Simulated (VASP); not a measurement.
# HfRu (Pm-3m) in VASP: single point with r2SCAN

Aim: the single point of HfRu with r2SCAN.

Program: VASP 6.6.1. These are calculated values, not measurements. Logs are shortened: lines on timing, memory, paths and dates and some standing lists are left out, and cuts for length are marked.

### Step 1. The cell of the first run

The structure is cubic, space group Pm-3m (No. 221). The conventional cell has a = 3.218 Å, b = 3.218 Å, c = 3.218 Å, α = 90.00°, β = 90.00°, γ = 90.00°. Within 3.7 Å of Ru (site symmetry m-3m) lie 8 Hf at 2.79 Å and 6 Ru at 3.22 Å. Hf (site symmetry m-3m) has 8 Ru at 2.79 Å and 6 Hf at 3.22 Å within 3.7 Å.

### Step 2. Single point, r2SCAN

POSCAR reads:

```
HfRu
1.0
    3.2179301800      0.0000000000      0.0000000000
    0.0000000000      3.2179301800      0.0000000000
    0.0000000000      0.0000000000      3.2179301800
Ru Hf
1 1
Direct
    0.5000000000      0.5000000000      0.5000000000
    0.0000000000      0.0000000000      0.0000000000
```

INCAR.step1 reads:

```
SYSTEM = HfRu
  PREC = Accurate
  ENCUT = 520
  ISMEAR = -1
  SIGMA = 0.1
  LREAL = .False.
  LASPH = .True.
  NELM = 60
  NBANDS = 19
  GGA = PE
  ALGO = Normal
  EDIFF = 1E-4
  LWAVE = .True.
  LCHARG = .False.
```

INCAR.step2 reads:

```
SYSTEM = HfRu
  PREC = Accurate
  ENCUT = 520
  EDIFF = 1E-7
  ISMEAR = -1
  SIGMA = 0.1
  LREAL = .False.
  LASPH = .True.
  NELM = 60
  ALGO = Normal
  ISIF = 2
  LWAVE = .False.
  LCHARG = .False.
  METAGGA = R2SCAN
  LMIXTAU = .True.
  NBANDS = 19
  ISTART = 1
```

KPOINTS reads:

```
Automatic mesh
0
Gamma
  10 10 10
  0 0 0
```

Potentials or basis: VASP PAW PBE potentials, release 64 (Ru_pv, Hf_pv).

On the command line:

```bash
$ cat potpaw_PBE.64/Ru_pv/POTCAR potpaw_PBE.64/Hf_pv/POTCAR > POTCAR
$ cp INCAR.step1 INCAR
$ mpirun -np 1 vasp_std > vasp.out
$ cp INCAR.step2 INCAR
$ mpirun -np 1 vasp_std > vasp.out
```

OUTCAR:

```text
SYSTEM = HfRu
   PREC = Accurate
   ENCUT = 520
   EDIFF = 1E-7
   ISMEAR = -1
   LREAL = .False.
   LASPH = .True.
   NELM = 60
   ISIF = 2
   METAGGA = R2SCAN
   ISTART = 1

 ion  position               nearest neighbor table
   1  0.500  0.500  0.500-   2 2.79   2 2.79   2 2.79   2 2.79   2 2.79   2 2.79   2 2.79   2 2.79

   2  0.000  0.000  0.000-   1 2.79   1 2.79   1 2.79   1 2.79   1 2.79   1 2.79   1 2.79   1 2.79

  LATTYP: Found a simple cubic cell.
 ALAT       =     3.2179301800

  Lattice vectors:

 A1 = (   3.2179301800,   0.0000000000,   0.0000000000)
 A2 = (   0.0000000000,   3.2179301800,   0.0000000000)
 A3 = (   0.0000000000,   0.0000000000,   3.2179301800)

Analysis of symmetry for initial positions (statically):
=====================================================================
 Subroutine PRICEL returns:
 Original cell was already a primitive cell.

 Routine SETGRP: Setting up the symmetry group for a
 simple cubic supercell.

 Subroutine GETGRP returns: Found 48 space group operations
 (whereof 48 operations were pure point group operations)
 out of a pool of 48 trial point group operations.

The static configuration has the point symmetry O_h .

Analysis of symmetry for dynamics (positions and initial velocities):
=====================================================================
 Subroutine PRICEL returns:
 Original cell was already a primitive cell.

 Routine SETGRP: Setting up the symmetry group for a
 simple cubic supercell.

 Subroutine GETGRP returns: Found 48 space group operations
 (whereof 48 operations were pure point group operations)
 out of a pool of 48 trial point group operations.

The dynamic configuration has the point symmetry O_h .

 Subroutine INISYM returns: Found 48 space group operations
 (whereof 48 operations are pure point group operations),
 and found     1 'primitive' translations

----------------------------------------------------------------------------------------

                                     Primitive cell

  volume of cell :      33.3219

  direct lattice vectors                    reciprocal lattice vectors
     3.217930180  0.000000000  0.000000000     0.310758762  0.000000000  0.000000000
     0.000000000  3.217930180  0.000000000     0.000000000  0.310758762  0.000000000
     0.000000000  0.000000000  3.217930180     0.000000000  0.000000000  0.310758762

  length of vectors
     3.217930180  3.217930180  3.217930180     0.310758762  0.310758762  0.310758762

  position of ions in fractional coordinates (direct lattice)
     0.500000000  0.500000000  0.500000000
     0.000000000  0.000000000  0.000000000

  ion indices of the primitive-cell ions
   primitive index   ion index
                 1           1
                 2           2

----------------------------------------------------------------------------------------

 KPOINTS: Automatic mesh

Automatic generation of k-mesh.
 Grid dimensions read from file:
 generate k-points for:   10   10   10

 Generating k-lattice:

  Cartesian coordinates                     Fractional coordinates (reciprocal lattice)
     0.031075876  0.000000000  0.000000000     0.100000000  0.000000000  0.000000000
     0.000000000  0.031075876  0.000000000     0.000000000  0.100000000  0.000000000
     0.000000000  0.000000000  0.031075876     0.000000000  0.000000000  0.100000000

  Length of vectors
     0.031075876  0.031075876  0.031075876

  Shift w.r.t. Gamma in fractional coordinates (k-lattice)
     0.000000000  0.000000000  0.000000000

 Subroutine IBZKPT returns following result:
 ===========================================

 Found     56 irreducible k-points:

 Following reciprocal coordinates:
            Coordinates               Weight
  0.000000  0.000000  0.000000      1.000000
  0.100000  0.000000  0.000000      6.000000
  0.200000  0.000000  0.000000      6.000000
  0.300000  0.000000  0.000000      6.000000
  0.400000  0.000000  0.000000      6.000000
  0.500000  0.000000  0.000000      3.000000
[... 16 lines left out ...]
  0.200000  0.100000  0.100000     24.000000
  0.300000  0.100000  0.100000     24.000000
 [... further k-points ...]
   k-points           NKPTS =     56   k-points in BZ     NKDIM =     56   number of bands    NBANDS=     19
   number of dos      NEDOS =    301   number of ions     NIONS =      2
   total plane-waves  NPLWV =  13824
   dimension x,y,z NGX =    24 NGY =   24 NGZ =   24
   dimension x,y,z NGXF=    48 NGYF=   48 NGZF=   48
   ions per type =               1   1
   NGX,Y,Z   is equivalent  to a cutoff of  12.40, 12.40, 12.40 a.u.
   NGXF,Y,Z  is equivalent  to a cutoff of  24.80, 24.80, 24.80 a.u.
 SYSTEM =  HfRu
   PREC   = accura    normal or accurate (medium, high low for compatibility)
   ISTART =      1    job   : 0-new  1-cont  2-samecut
   ICHARG =      0    charge: 1-file 2-atom 10-const
   ISPIN  =      1    spin polarized calculation?
   LNONCOLLINEAR =      F non collinear calculations
   LSORBIT =      F    spin-orbit coupling
   LASPH  =      T    aspherical Exc in radial PAW
   ENCUT  =  520.0 eV  38.22 Ry    6.18 a.u.   5.98  5.98  5.98*2*pi/ulx,y,z
   NELM   =     60;   NELMIN=  2; NELMDL=  0     # of ELM steps
   EDIFF  = 0.1E-06   stopping-criterion for ELM
   LREAL  =      F    real-space projection
   EDIFFG = 0.1E-05   stopping-criterion for IOM
   NSW    =      0    number of steps for IOM
   IBRION =     -1    ionic relax: 0-MD 1-quasi-New 2-CG
   NFREE  =      0    steps in history (QN), initial steepest desc. (CG)
   ISIF   =      2    stress and relaxation
   ISYM   =      2    0-nonsym 1-usesym 2-fastsym
   POTIM  = 0.5000    time-step for ionic-motion
   TEBEG  =    0.0;   TEEND  =   0.0 temperature during run
   PSTRESS=    0.0 pullay stress
   NELECT =      24.0000    total number of electrons
   NUPDOWN=      -1.0000    fix difference up-down
   EMIN   =  10.00;   EMAX   =-10.00  energy-range for DOS
   EFERMI =   0.00;   METHOD = LEGACY
   ISMEAR =    -1;   SIGMA  =   0.10  broadening in eV -4-tet -1-fermi 0-gaus
   EFERMI_NEDOS =   21; number of points for ismear=-14 and -15
   IALGO  =     38    algorithm
   IMIX   =      4    mixing-type and parameters
     AMIX     =   0.40;   BMIX     =  1.00
     AMIX_MAG =   1.60;   BMIX_MAG =  1.00
  volume/ion in A,a.u.               =      16.66       112.43
  Fermi-wavevector in a.u.,A,eV,Ry     =   1.467468  2.773112 29.299632  2.153462
  Thomas-Fermi vector in A             =   2.583082
   LORBIT       =      0    0 simple, 1 ext, 2 COOP (PROOUT), +10 PAW based schemes
   METAGGA = R2SCAN    functional components
   LHFCALC =     F    Hartree Fock is set to
   AEXX    =    0.0000 exact exchange contribution
   IVDW    =     0    specifies the selected vdW correction
   LEPSILON=     F    determine dielectric tensor
   LRPA    =     F    only Hartree local field effects (RPA)
 non-spin polarized calculation
  energy-cutoff  :      520.00
  volume of cell :       33.32
 maximum number of plane-waves:       916
 NGX is ok and might be reduce to    24
   NGX = 11   NGY = 11   NGZ = 11

 number of electron      24.0000008 magnetization

 Free energy of the ion-electron system (eV)
  ---------------------------------------------------
  ext. energy  EPLUGINS =         0.00000000
  ---------------------------------------------------
  free energy    TOTEN  =       -72.38797533 eV

  energy without entropy =      -72.37362010  energy(sigma->0) =      -72.38079772

 E-fermi :   8.7089     XC(G=0): -13.8747

 val. band max:        8.6344737570   @ k =   0.4000   0.1000   0.0000
 cond. band min:       8.7160475824   @ k =   0.5000   0.1000   0.1000
 fundamental gap:      0.0815738255
 Fermi energy:         8.7089016394

 k-point     1 :       0.0000    0.0000    0.0000
  band No.  band energies     occupation
      1     -35.3953      2.00000
      2     -35.3953      2.00000
      3     -35.3953      2.00000
      4     -22.9885      2.00000
      5     -22.9885      2.00000
      6     -22.9885      2.00000
[... 11 lines left out ...]
     18      17.5147      0.00000
     19      17.5147      0.00000

 k-point     2 :       0.1000    0.0000    0.0000
  band No.  band energies     occupation
      1     -35.4044      2.00000
      2     -35.3940      2.00000
      3     -35.3940      2.00000
      4     -23.0310      2.00000
      5     -22.9876      2.00000
      6     -22.9876      2.00000
[... 11 lines left out ...]
     18      16.8735      0.00000
     19      17.8659      0.00000

 k-point     3 :       0.2000    0.0000    0.0000
  band No.  band energies     occupation
      1     -35.4282      2.00000
      2     -35.3904      2.00000
      3     -35.3904      2.00000
      4     -23.1408      2.00000
      5     -22.9854      2.00000
      6     -22.9854      2.00000
[... 11 lines left out ...]
     18      15.6217      0.00000
     19      17.8660      0.00000

 k-point     4 :       0.3000    0.0000    0.0000
  band No.  band energies     occupation
      1     -35.4574      2.00000
      2     -35.3859      2.00000
      3     -35.3859      2.00000
      4     -23.2736      2.00000
      5     -22.9826      2.00000
      6     -22.9826      2.00000
[... 11 lines left out ...]
     18      14.8708      0.00000
     19      17.8660      0.00000

 k-point     5 :       0.4000    0.0000    0.0000
  band No.  band energies     occupation
      1     -35.4809      2.00000
      2     -35.3823      2.00000
      3     -35.3823      2.00000
      4     -23.3789      2.00000
      5     -22.9803      2.00000
      6     -22.9803      2.00000
[... 11 lines left out ...]
     18      15.0380      0.00000
     19      17.8659      0.00000
[... 334 lines left out ...]
      2     -35.4951      2.00000
      3     -35.3708      2.00000
      4     -23.3182      2.00000
      5     -23.3182      2.00000
      6     -22.9359      2.00000
[... 11 lines left out ...]
     18      15.1333      0.00000
     19      17.8653      0.00000

 k-point    22 :       0.1000    0.1000    0.1000
  band No.  band energies     occupation
      1     -35.4034      2.00000
      2     -35.4034      2.00000
      3     -35.3994      2.00000
      4     -23.0407      2.00000
      5     -23.0207      2.00000
      6     -23.0207      2.00000
[... 11 lines left out ...]
     18      17.8826      0.00000
     19      18.5284      0.00000

 k-point    23 :       0.2000    0.1000    0.1000
  band No.  band energies     occupation
      1     -35.4270      2.00000
      2     -35.3997      2.00000
      3     -35.3980      2.00000
      4     -23.1350      2.00000
      5     -23.0238      2.00000
      6     -23.0187      2.00000
[... 11 lines left out ...]
     18      17.2194      0.00000
     19      17.8660      0.00000

 k-point    24 :       0.3000    0.1000    0.1000
  band No.  band energies     occupation
      1     -35.4571      2.00000
      2     -35.3951      2.00000
      3     -35.3950      2.00000
      4     -23.2617      2.00000
      5     -23.0162      2.00000
      6     -23.0150      2.00000
[... 11 lines left out ...]
     18      15.9974      0.00000
     19      17.8658      0.00000

 [... further k-points ...]

------------------------ aborting loop because EDIFF is reached ----------------------------------------

  FORCE on cell =-STRESS in cart. coord.  units (eV):
  Direction    XX          YY          ZZ          XY          YZ          ZX
  --------------------------------------------------------------------------------------
  -------------------------------------------------------------------------------------
  Total        0.2619109      0.2619109      0.2619109      0.0000000      0.0000000      0.0000000
  in kB       12.5931478     12.5931478     12.5931478      0.0000000      0.0000000      0.0000000
  external PRESSURE =      12.5931478 kB  Pullay stress =       0.0000000 kB

 VOLUME and BASIS-vectors are now :
 -----------------------------------------------------------------------------
  energy-cutoff  :      520.00
  volume of cell :       33.32
      direct lattice vectors                 reciprocal lattice vectors
     3.217930180  0.000000000  0.000000000     0.310758762  0.000000000  0.000000000
     0.000000000  3.217930180  0.000000000     0.000000000  0.310758762  0.000000000
     0.000000000  0.000000000  3.217930180     0.000000000  0.000000000  0.310758762

 POSITION                                       TOTAL-FORCE (eV/Angst)
 -----------------------------------------------------------------------------------
      1.60897      1.60897      1.60897         0.000000      0.000000      0.000000
      0.00000      0.00000      0.00000         0.000000      0.000000      0.000000
 -----------------------------------------------------------------------------------
    total drift:                                0.000000      0.000000     -0.000000

  FREE ENERGIE OF THE ION-ELECTRON SYSTEM (eV)
  ---------------------------------------------------
  free  energy   TOTEN  =       -72.3879753280 eV

  energy  without entropy=      -72.3736201030  energy(sigma->0) =      -72.38079772
```

Wall time 58 s (1 thread of Intel Xeon 6975P-C, shared host); peak memory 0.17 GiB.

What came out:

```yaml
Free_energy: -72.3880 eV
Pressure: 1.3 GPa
Band_gap_on_the_k_mesh: zero (band 12 reaches 9.55 eV, above the bottom of band 13 at 7.78 eV)
```

Levels at points of the mesh, in eV from the Fermi level:
```csv
k point,band 10,band 11,band 12,band 13,band 14,band 15
"(0.00, 0.00, 0.00)",-1.87,-1.87,-1.87,2.30,2.30,5.95
"(0.50, 0.00, 0.00)",-2.08,-2.08,-1.15,-0.93,1.25,1.57
"(0.50, 0.50, 0.00)",-3.48,0.08,0.84,1.06,1.06,3.00
"(0.50, 0.50, 0.50)",-1.99,-1.99,-1.99,0.16,0.16,6.65
```

Caveat: the PAW data sets were made with another functional, which shifts forces and pressure a little; spin-orbit coupling is left out, which moves the levels of the heavy elements.
